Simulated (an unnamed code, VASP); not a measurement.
# AlRu in two plane-wave programs

Wanted: the spread between two codes on one cell, functional and k mesh. The cell is taken from a series of runs on this material, whose earlier steps may have relaxed, scaled, displaced or heated it; both programs get it as it stands.

Main program and level: unnamed code; plane waves, with VASP 6.6.1 beside it; LDA.

## 1. Starting point

It takes space group R-3m (No. 166, trigonal). The conventional cell has a = 4.094 Å, b = 4.094 Å, c = 5.192 Å, α = 90.00°, β = 90.00°, γ = 120.00°. Nearest to Al lie 8 Ru at 2.52 to 2.60 Å. Nearest to Ru lie 8 Al at 2.52 to 2.60 Å. Farther neighbours are not listed.

Structure file:

```cif
data_structure
_symmetry_space_group_name_H-M 'R-3m:H'
_symmetry_Int_Tables_number 166
_cell_length_a 4.0935
_cell_length_b 4.0935
_cell_length_c 5.1923
_cell_angle_alpha 90.000
_cell_angle_beta 90.000
_cell_angle_gamma 120.000
_cell_volume 75.35
loop_
_atom_site_label
_atom_site_type_symbol
_atom_site_symmetry_multiplicity
_atom_site_Wyckoff_symbol
_atom_site_fract_x
_atom_site_fract_y
_atom_site_fract_z
_atom_site_occupancy
Al1 Al 3 a 0.00000 0.00000 0.00000 1
Ru1 Ru 3 b 0.33333 0.66667 0.16667 1
```

## 2. The unnamed code: zone-centre phonons, LDA

The unnamed code runs on its PAW soft_1 files.

Second derivatives magnify differences that forces hide, and they need a tight electronic threshold.

input.yaml reads:

```yaml
crystal:
  lattice:
    - [2.9289605355, 0.0343949408, 0.0343949408]
    - [0.0343949408, 2.9289605355, 0.0343949408]
    - [0.0343949408, 0.0343949408, 2.9289605355]
  atoms:
    - { symbol: Al, position: [0.0, 0.0, 0.0] }
    - { symbol: Ru, position: [0.5, 0.5, 0.5] }
kpoints:
  mp_grid: { grid: [16, 16, 16] }
hamiltonian:
  xc: lda
  pseudopotentials: { kind: paw, paw: { folder: soft_1 }, xc_functional: pbe }
scf:
  occupations: { method: methfessel_paxton, width: 0.2 }
output:
  eigenvalues: true
phonons:
  method: dfpt
```

Launch:

```bash
$ dft run input.yaml --threads 4 --pin off --max-ram 10240MiB --backend cpu --events-out ev --progress --plain --runs-dir out
```

Numbers of over 12 decimals in the logs are rounded to 6 here.

The program printed:

```text
Engine: dft, aarch64-unknown-linux-gnu
Pseudopotentials: kind: paw
Pseudopotential: Al, paw, valence charge 3, recommended cutoff 420 eV (normal), soft_1/Al.paw
Pseudopotential: Ru, paw, valence charge 16, recommended cutoff 420 eV (normal), soft_1/Ru.paw
Functional definition: SPW92
  exchange = slater_x
  correlation = pw_c
Crystal: 2 atoms, lattice volume = 25.117 Å³
Basis set: ecut = 420 eV, 467 PW (Γ), exchange–correlation on 40×40×40 points (8 copies of the dense FFT grid, shifted against one another)
Bands: 14, of which v1, the nominal top of the filled ones, is band 10 counted from 1 (9 counted from 0)
Symmetry: 12 space group operations
k-points: 1098 of 4096 (irreducible under 2 space group operations, time reversal used)
Non-local potential: Al, projectors of the file, l = 0: 2, l = 1: 2, l = 2: 1
Non-local potential: Ru, projectors of the file, l = 0: 3, l = 1: 2, l = 2: 2, l = 3: 1
PAW form: soft (Blöchl's): semilocal exchange-correlation on the pseudo side does not see the compensation charge
PAW frozen core: Al, regenerated for the run's functional, and the local potential with it (the file was generated under x = pbe(κ = 0.804, μ = 0.219515), c = pbe(β = 0.066725))
PAW frozen core: Ru, regenerated for the run's functional, and the local potential with it (the file was generated under x = pbe(κ = 0.804, μ = 0.219515), c = pbe(β = 0.066725))
PAW one-centre angular grid: Al, 110 points (default); XC on 64 Gauss nodes
PAW one-centre angular grid: Ru, 590 points (default); XC on 64 Gauss nodes
Initial density: superposition of atomic densities (chi_scale 0.1, normalization cell, long waves kept (reshape's long-wave potential 0.00 eV rms))
Initial wavefunctions: pseudopotential atomic-orbital guess
Functional: x = slater, c = lda
SCF iter   1: F=—  HF=-6273.520853 eV  |F-HF|=—  |Δ(HF+E_count)|=         —  Δρ=1.18e-1  dr2=4.05e0  ethr=3.10e-3  ⟨swp⟩=4.8  Hψ=76344  notcnv=0
preconditioner: auto → none  [metal: Δε(μ)=0.006 eV  Ē_g=9.262 eV  σ=0.200 eV  W_gap=0.03  n_scr=6 (ndim 8)  ℏωp=24.6 eV  f_vac=0.000  D(μ)=1.32/eV (n_scr^D=18)  sad-step TF]
SCF iter   2: F=—  HF=-6272.827585 eV  |F-HF|=—  |Δ(HF+E_count)|=   6.93e-1  S|Δr|=    0.00e0  Δρ=6.96e-2  dr2=1.47e0  ethr=3.10e-3  ⟨swp⟩=2.9  Hψ=34884  notcnv=0  defer=72
SCF iter   3: F=—  HF=-6272.467795 eV  |F-HF|=—  |Δ(HF+E_count)|=   3.60e-1  S|Δr|=    0.00e0  Δρ=4.11e-3  dr2=4.46e-3  ethr=3.10e-3  ⟨swp⟩=2.0  Hψ=25314  notcnv=0  defer=72
SCF iter   4: F=—  HF=-6272.467430 eV  |F-HF|=—  |Δ(HF+E_count)|=   3.64e-4  S|Δr|=    0.00e0  Δρ=5.32e-4  dr2=2.64e-5  ethr=2.34e-5  ⟨swp⟩=1.1  Hψ=24128  notcnv=0  defer=72
SCF iter   5: F=—  HF=-6272.467439 eV  |F-HF|=—  |Δ(HF+E_count)|=   8.57e-6  S|Δr|=    0.00e0  Δρ=1.01e-4  dr2=1.10e-6  ethr=1.39e-7  ⟨swp⟩=2.1  Hψ=25318  notcnv=0  defer=72
SCF iter   6: F=—  HF=-6272.467440 eV  |F-HF|=—  |Δ(HF+E_count)|=   7.44e-7  S|Δr|=    0.00e0  Δρ=1.87e-5  dr2=2.98e-8  ethr=5.81e-9  ⟨swp⟩=2.8  Hψ=27676  notcnv=0  defer=72
SCF iter   7: F=—  HF=-6272.467440 eV  |F-HF|=—  |Δ(HF+E_count)|=   6.46e-9  S|Δr|=    0.00e0  Δρ=1.50e-6  dr2=2.17e-10  ethr=1.57e-10  ⟨swp⟩=2.1  Hψ=25692  notcnv=0  defer=72
SCF iter   8: F=-6272.467440 eV  HF=-6272.467440 eV  |F-HF|=0.00e0  |Δ(HF+E_count)|=  6.91e-11  S|Δr|=    0.00e0  Δρ=1.16e-7  dr2=3.29e-12  ethr=1.00e-12  ⟨swp⟩=5.9  Hψ=62160  notcnv=0
SCF 1 converged in 8 iterations: F = -6272.467440 eV  dr2 = 3.29e-12
  greatest PAW one-centre occupation: 1.000 electrons in one spin orbital (limit 2), on the Ru atom at site 1 (counted from 0), in its partial waves of l = 0
DFPT response loops at Γ: preconditioner auto → Kerker (q_TF=auto, 2.604 Å⁻¹) (partly filled bands, converged f_vac=0.000); β = 1.00, the filter's whole step (`scf.mixing.beta` (0.50) is not read by the response loops under this deck's `scf.mixing.preconditioner`; to damp them name `kerker` or `kerker_dos`, under which they read `scf.mixing.beta`, and type it under 1.00, their step now; both keys bind the ground state too); Broyden in place of MSR1
SCF converged after 8 iterations
Stability not checked: this state was not tested for a lower state beside it, because cold or Methfessel-Paxton smearing, or corrected tetrahedra, fill the levels in a way that the test cannot read (fill_not_monotonic; see scf.lower_state_search)
Free energy (F): -6272.467440 eV
Harris-Foulkes:  -6272.467440 eV  (|F-HF|=0.00e0)
Internal energy: -6272.466296 eV  (E = F + TS)
E sigma→0 (E₀):  -6272.467154 eV
Entropy (-TS):   -0.001143 eV (-0.572 meV/atom)
Fermi energy:    17.006053 eV
--- Per-component energies (eV) ---
  E_band       = -104.729427
  E_kinetic    = 491.875792
  E_local      = -1756.326109  (includes V_loc(G=0)·N_el)
  E_nonlocal   = 432.228489
  E_hartree    = 635.909129
  E_xc         = -209.715900
  E_vxc        = -248.208219  (∫ρ·V_xc dr)
  E_paw        = -3829.326760  (= ΣΔE_a)
  E_vpaw       = -296.118163  (= ΣTr[D̂ρ^β])
  E_aug_tail   = 0.000597  (compensation charges beyond the density's cutoff)
  E_ewald      = -2037.738935
  E_core_change = 0.627401  (= ΣΔE_core)
  E_smearing   = -0.001143  (= −TS)
  E_closure    = 0.000000  (closes the sum)
  Σ components = -6272.467440   (vs F -6272.467440, Δ=0.00e0)
--- Band table (eV; the first three rows and the last of 1098) ---
  k-point 0: bands = [... 6 lower, 13.0455, 17.1302, 17.1302, 17.3059, 23.3271, 23.3271, 23.3686, 28.3752]
  k-point 1: bands = [... 6 lower, 13.0782, 17.0236, 17.0853, 17.2586, 22.9605, 23.4931, 23.5130, 28.1746]
  k-point 2: bands = [... 6 lower, 13.1601, 16.7435, 16.8568, 17.2466, 22.0999, 23.9446, 23.9508, 27.6431]
  k-point 1097: bands = [... 6 lower, 12.0499, 18.7650, 18.7650, 19.7783, 20.9842, 21.4697, 21.4697, 25.8255]
--- Phonons (Γ-DFPT): 2 representative perturbations + reference, on 1098 of 4096 k-points (Σ response iterations 6) ---
  k mesh reduced under 2 symmetry operations, with k and −k counted as one. Each operation leaves every solved perturbation unchanged. A smaller set is not used because it would not reduce the number of displacements times k-points to solve
  ASR residual: 9.803e-5 → 0.000e0 eV/Å²; symmetrization residual: 9.223e-7 eV/Å²
  ASR residual per site (eV/Å²): 2.85e-5 9.80e-5
  Γ frequencies (cm⁻¹): 0.00 0.00 0.00 310.00 357.97 357.97
  non-analytic LO–TO correction: not included (Born effective charges unavailable; polar crystals: no LO–TO splitting at Γ)
```

Run time: 18 s. Hardware: 4 threads of Arm Neoverse V2, shared host; peak memory 1.2 GiB.

## 3. VASP: zone-centre phonons, LDA

The same cell, functional (in two slightly different forms), mesh and smearing now go to VASP, with its own data sets.

Lines of VASP's logs that name or quote its potential files are left out.

INCAR reads:

```
SYSTEM = AlRu
PREC = Accurate
ENCUT = 500
EDIFF = 1E-08
NELM = 120
ISMEAR = 1
SIGMA = 0.2
LREAL = .FALSE.
ALGO = Normal
GGA = CA
NBANDS = 14
LASPH = .TRUE.
LORBIT = 11
LWAVE = .FALSE.
LCHARG = .FALSE.
ISIF = 2
IBRION = 8
GGA_COMPAT = .FALSE.
KPAR = 2
```

POSCAR reads:

```
AlRu
1.0
    2.9289605355      0.0343949408      0.0343949408
    0.0343949408      2.9289605355      0.0343949408
    0.0343949408      0.0343949408      2.9289605355
Al Ru
1 1
Direct
    0.0000000000      0.0000000000      0.0000000000
    0.5000000000      0.5000000000      0.5000000000
```

KPOINTS reads:

```
Automatic mesh
0
Gamma
16 16 16
0 0 0
```

Potentials, in the order of the species: Al and Ru_pv (LDA family, release 64).

Launch:

```bash
$ mpirun -np 2 vasp_std
```

The program printed:

```text
[banner, memory and clock lines left out]
running    2 mpi-ranks, on    1 nodes
 distrk:  each k-point on    1 cores,    2 groups
 distr:  one band on    1 cores,    1 groups

 POSCAR found type information on POSCAR AlRu
 POSCAR found :  2 types and       2 ions
 LDA part: xc-table for (Slater(with rela. corr.)+CA(PZ))
 , standard interpolation
 POSCAR, INCAR and KPOINTS ok, starting setup
 FFT: planning ... GRIDC
 FFT: planning ... GRID_SOFT
 FFT: planning ... GRID
 WAVECAR not read
 entering main loop
       N       E                     dE             d eps       ncg     rms          rms(c)
DAV:   1     0.112741133579E+03    0.11274E+03   -0.93275E+03 11980   0.111E+03
DAV:   2    -0.149581452213E+02   -0.12770E+03   -0.12214E+03 12864   0.319E+02
DAV:   3    -0.168337622575E+02   -0.18756E+01   -0.18649E+01 14412   0.409E+01
DAV:   4    -0.168480854254E+02   -0.14323E-01   -0.14318E-01 14850   0.359E+00
DAV:   5    -0.168483151819E+02   -0.22976E-03   -0.22972E-03 14928   0.381E-01    0.142E+01
DAV:   6    -0.162312086512E+02    0.61711E+00   -0.24965E+00 12468   0.184E+01    0.260E+00
DAV:   7    -0.161665875479E+02    0.64621E-01   -0.18887E-01 12450   0.513E+00    0.245E+00
DAV:   8    -0.161468043521E+02    0.19783E-01   -0.19942E-02 14898   0.107E+00    0.210E-01
DAV:   9    -0.161466795425E+02    0.12481E-03   -0.69702E-04 14456   0.150E-01    0.134E-01
DAV:  10    -0.161466646878E+02    0.14855E-04   -0.35995E-05 14408   0.728E-02    0.152E-02
DAV:  11    -0.161466634889E+02    0.11988E-05   -0.48573E-06 14766   0.279E-02    0.824E-03
DAV:  12    -0.161466634039E+02    0.85019E-07   -0.16069E-07 14686   0.448E-03    0.138E-03
DAV:  13    -0.161466633992E+02    0.47019E-08   -0.68868E-09 11118   0.958E-04
   1 F= -.16146663E+02 E0= -.16146273E+02  d E =-.117221E-02
 Linear response reoptimize wavefunctions to high precision
DAV:   1    -0.161466633992E+02    0.16371E-10   -0.72557E-10 11326   0.284E-04
 Linear response DOF=           2
 Linear response progress:
  Degree of freedom:   1/  2
       N       E                     dE             d eps       ncg     rms          rms(c)
RMM:   1    -0.670256547744E-02   -0.67026E-02    0.53698E-03 56475   0.119E+00
RMM:   2    -0.626492081940E-02    0.43764E-03   -0.42944E-04 45855   0.155E-01    0.646E-02
RMM:   3    -0.619359159593E-02    0.71329E-04   -0.19117E-04 45342   0.857E-02    0.303E-02
RMM:   4    -0.626056125180E-02   -0.66970E-04   -0.98001E-05 48645   0.572E-02    0.727E-03
RMM:   5    -0.626403127546E-02   -0.34700E-05   -0.28964E-06 46782   0.161E-02    0.199E-03
RMM:   6    -0.626820978383E-02   -0.41785E-05   -0.30596E-07 53371   0.447E-03    0.776E-04
RMM:   7    -0.626658861519E-02    0.16212E-05   -0.29642E-08 50158   0.130E-03    0.114E-04
RMM:   8    -0.626672016959E-02   -0.13155E-06   -0.57484E-09 52574   0.343E-04    0.864E-05
RMM:   9    -0.626679320576E-02   -0.73036E-07   -0.67770E-10 56000   0.968E-05    0.230E-05
RMM:  10    -0.626680284788E-02   -0.96421E-08   -0.16918E-09 54174   0.409E-05    0.494E-06
 first order change of Fermi-energy  -0.18322E-03
 force on displaced ion       1 direction 1 :  -9.355   0.851   0.851
 Linear response progress:
  Degree of freedom:   2/  2
       N       E                     dE             d eps       ncg     rms          rms(c)
RMM:   1    -0.528815036305E+00   -0.52882E+00    0.41762E+00 31651   0.644E+01
RMM:   2    -0.639732306813E+00   -0.11092E+00   -0.11942E-01 45335   0.310E+00    0.159E-01
RMM:   3    -0.639901696066E+00   -0.16939E-03   -0.21161E-03 53716   0.369E-01    0.899E-02
RMM:   4    -0.639459985875E+00    0.44171E-03   -0.22067E-04 54339   0.138E-01    0.208E-02
RMM:   5    -0.639388480223E+00    0.71506E-04   -0.16837E-05 58248   0.350E-02    0.101E-02
RMM:   6    -0.639335218066E+00    0.53262E-04   -0.17581E-06 58737   0.105E-02    0.745E-04
RMM:   7    -0.639337030968E+00   -0.18129E-05   -0.31667E-07 61627   0.239E-03    0.370E-04
RMM:   8    -0.639339361050E+00   -0.23301E-05   -0.15845E-07 61636   0.865E-04    0.113E-04
RMM:   9    -0.639340584263E+00   -0.12232E-05   -0.10912E-07 62644   0.427E-04    0.409E-05
RMM:  10    -0.639341232911E+00   -0.64865E-06   -0.57610E-08 65200   0.254E-04    0.839E-06
RMM:  11    -0.639341241423E+00   -0.85121E-08   -0.31815E-08 66945   0.153E-04    0.449E-06
 first order change of Fermi-energy  -0.40393E-03
 force on displaced ion       2 direction 1 :  -9.350   0.846   0.846
 Linear response finished
```

Parts of OUTCAR (step 3):

```text
ion  position               nearest neighbor table
   1  0.000  0.000  0.000-   2 2.52   2 2.52   2 2.52   2 2.52   2 2.52   2 2.52   2 2.60   2 2.60

  LATTYP: Found a trigonal (rhomboedric) cell.
 ALAT       =     2.9293644093
 COS(alpha) =     0.0236174930

 Subroutine GETGRP returns: Found 12 space group operations
 (whereof 12 operations were pure point group operations)

The static configuration has the point symmetry D_3d.

 Found    417 irreducible k-points:

   k-points           NKPTS =    417   k-points in BZ     NKDIM =    417   number of bands    NBANDS=     14

   dimension x,y,z NGX =    24 NGY =   24 NGZ =   24
   dimension x,y,z NGXF=    48 NGYF=   48 NGZF=   48

   ENCUT  =  500.0 eV  36.75 Ry    6.06 a.u.   5.34  5.34  5.34*2*pi/ulx,y,z

   NELECT =      17.0000    total number of electrons

 k-points in reciprocal lattice and weights: Automatic mesh
   0.00000000  0.00000000  0.00000000       0.000
   0.06250000  0.00000000  0.00000000       0.001
   0.12500000  0.00000000  0.00000000       0.001
   0.18750000 -0.00000000  0.00000000       0.001
   0.25000000  0.00000000  0.00000000       0.001
   0.31250000  0.00000000  0.00000000       0.001
   0.37500000 -0.00000000  0.00000000       0.001
   0.43750000 -0.00000000  0.00000000       0.001
   0.50000000  0.00000000  0.00000000       0.001
[...]
-0.43750000  0.50000000  0.43750000       0.001
   0.50000000  0.50000000  0.50000000       0.000

 average (electrostatic) potential at core
       1 -65.7822       2 -67.5168

  Total        1.1356003      1.1356003      1.1356003     -0.5163307     -0.5163307     -0.5163307
  in kB       72.4392308     72.4392308     72.4392308    -32.9364127    -32.9364127    -32.9364127
  external PRESSURE =      72.4392308 kB  Pullay stress =       0.0000000 kB

  energy-cutoff  :      500.00
  volume of cell :       25.12
      direct lattice vectors                 reciprocal lattice vectors
     2.928960535  0.034394941  0.034394941     0.341511147 -0.003963836 -0.003963836
     0.034394941  2.928960535  0.034394941    -0.003963836  0.341511147 -0.003963836
     0.034394941  0.034394941  2.928960535    -0.003963836 -0.003963836  0.341511147

 POSITION                                       TOTAL-FORCE (eV/Angst)
 -----------------------------------------------------------------------------------
      0.00000      0.00000      0.00000        -0.000000     -0.000000     -0.000000
      1.49888      1.49888      1.49888         0.000000      0.000000      0.000000
 -----------------------------------------------------------------------------------
    total drift:                                0.000000     -0.000000     -0.000000

 Eigenvectors and eigenvalues of the dynamical matrix
 ----------------------------------------------------

   1 f  =   10.821330 THz    67.992425 2PiTHz  360.960731 cm-1    44.753407 meV
             X         Y         Z           dx          dy          dz
      0.000000  0.000000  0.000000    -0.722866    0.414577    0.308289
      1.498875  1.498875  1.498875     0.373311   -0.214101   -0.159210

   2 f  =   10.821330 THz    67.992425 2PiTHz  360.960731 cm-1    44.753407 meV
             X         Y         Z           dx          dy          dz
      0.000000  0.000000  0.000000    -0.061365   -0.595338    0.656703
      1.498875  1.498875  1.498875     0.031691    0.307451   -0.339142

   3 f  =    9.372082 THz    58.886529 2PiTHz  312.619013 cm-1    38.759800 meV
             X         Y         Z           dx          dy          dz
      0.000000  0.000000  0.000000     0.512898    0.512898    0.512898
      1.498875  1.498875  1.498875    -0.265083   -0.265083   -0.265083

   4 f/i=    0.001169 THz     0.007348 2PiTHz    0.039008 cm-1     0.004836 meV
             X         Y         Z           dx          dy          dz
      0.000000  0.000000  0.000000     0.265083    0.265083    0.265083
      1.498875  1.498875  1.498875     0.512898    0.512898    0.512898

   5 f/i=    0.002083 THz     0.013085 2PiTHz    0.069468 cm-1     0.008613 meV
             X         Y         Z           dx          dy          dz
      0.000000  0.000000  0.000000     0.235326    0.134806   -0.370132
      1.498875  1.498875  1.498875     0.455676    0.261034   -0.716710

   6 f/i=    0.002083 THz     0.013085 2PiTHz    0.069468 cm-1     0.008613 meV
             X         Y         Z           dx          dy          dz
      0.000000  0.000000  0.000000     0.291526   -0.349561    0.058035
      1.498875  1.498875  1.498875     0.564500   -0.676877    0.112377

 ELASTIC MODULI CONTR FROM IONIC RELAXATION (kBar)
 Direction    XX          YY          ZZ          XY          YZ          ZX
 --------------------------------------------------------------------------------
 XX           0.0000      0.0000      0.0000      0.0000      0.0000      0.0000
 YY           0.0000      0.0000      0.0000      0.0000      0.0000      0.0000
 ZZ           0.0000      0.0000      0.0000      0.0000      0.0000      0.0000
 XY           0.0000      0.0000      0.0000      0.0000      0.0000      0.0000
 YZ           0.0000      0.0000      0.0000      0.0000      0.0000      0.0000
 ZX           0.0000      0.0000      0.0000      0.0000      0.0000      0.0000
 --------------------------------------------------------------------------------
```

## 4. Differences

Known differences besides the potentials themselves: the two LDA forms differ slightly; the data sets hold 19 valence electrons in the unnamed code (on its PAW soft_1 files) and 17 in VASP; the cutoff is 420 eV in the unnamed code and 500 eV in VASP; VASP's log shows a relativistic correction to its local exchange, the unnamed code's none. Total energies have different zeros and are not compared.

The two programs side by side:

| quantity | unnamed code | VASP | difference |
| --- | --- | --- | --- |
| optical mode 1 (cm⁻¹) | 310.0 | 312.6 | -0.84 % |
| optical mode 2 to 3 (cm⁻¹) | 358.0 | 361.0 | -0.83 % |

Modes are paired by rising frequency, not by their patterns, so a pair may set unlike modes beside each other; they are those without the splitting of longitudinal modes.

## 5. What came out

| Item | Value |
| --- | --- |
| r.m.s. difference of the optical zone-centre modes, each program's sorted by frequency (zone-centre phonons, LDA) | 2.9 cm⁻¹ |
| difference in optical mode 1 (zone-centre phonons, LDA) | -0.8 % |

What this shows: The r.m.s. difference of the optical zone-centre modes, each program's sorted by frequency is 2.9 cm⁻¹ (zone-centre phonons, LDA). The data sets hold unlike numbers of valence electrons (19 in the unnamed code and 17 in VASP), so part of the differences may come from the potentials. Among the rows given in per cent, the largest difference of the zone-centre phonons, LDA pair is in optical mode 1, -0.8 %. How closely two codes agree says nothing of how well the functional describes the real material.

[Lines on the potential files, build, host, timing and source positions are cut from VASP's logs without a mark.]

[Logs are printed without paths, hosts, clocks, repeated set-up lines and the standing remarks that a program may print on its own settings, such as how far it seeks lower states.]

[Hosts, paths, dates, database ids (printed as entryN), source tags and the programs' standing remarks are cut or masked in the printed files.]

[VASP runs that did not converge can be left out without a line of their own.]
